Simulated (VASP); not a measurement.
ScPd, 2 atoms in the cell. Symmetry: P4/mmm, No. 123, tetragonal system. The conventional cell has a = 3.305 Å, b = 3.305 Å, c = 3.239 Å, α = 90.00°, β = 90.00°, γ = 90.00°. Around Sc (site symmetry 4/mmm) lie 8 Pd at 2.84 Å and 2 Sc at 3.24 Å. Around Pd (site symmetry 4/mmm) lie 8 Sc at 2.84 Å and 2 Pd at 3.24 Å. 

* Program: VASP 6.6.1
* Task: single point
* Functional: PBE
* Potentials or basis: VASP PAW PBE potentials, release 64 (Sc_sv, Pd)
* Cutoff: 520 eV
* k mesh: 10 × 10 × 10
* Occupations: methfessel-paxton, width 0.1 eV
* Spin: no spin polarisation
* Dipole correction: no
* Further INCAR settings: ALGO = Normal; EDIFF = 1e-07; NBANDS = 18

Potentials or basis: VASP PAW PBE potentials, release 64 (Sc_sv, Pd).

The run is started by

```console
$ cat potpaw_PBE.64/Sc_sv/POTCAR potpaw_PBE.64/Pd/POTCAR > POTCAR
$ mpirun -np 1 vasp_std > vasp.out
```

Hardware: 1 thread of AMD EPYC 7R13 Processor (Zen 3), with other jobs on the host.

Problem. Estimate the wall time of this run.

Solution. It took 71 s on 1 thread of AMD EPYC 7R13 Processor (Zen 3), with other jobs on the host, peak memory 0.18 GiB. Counts: scf iterations 15, k points 126.
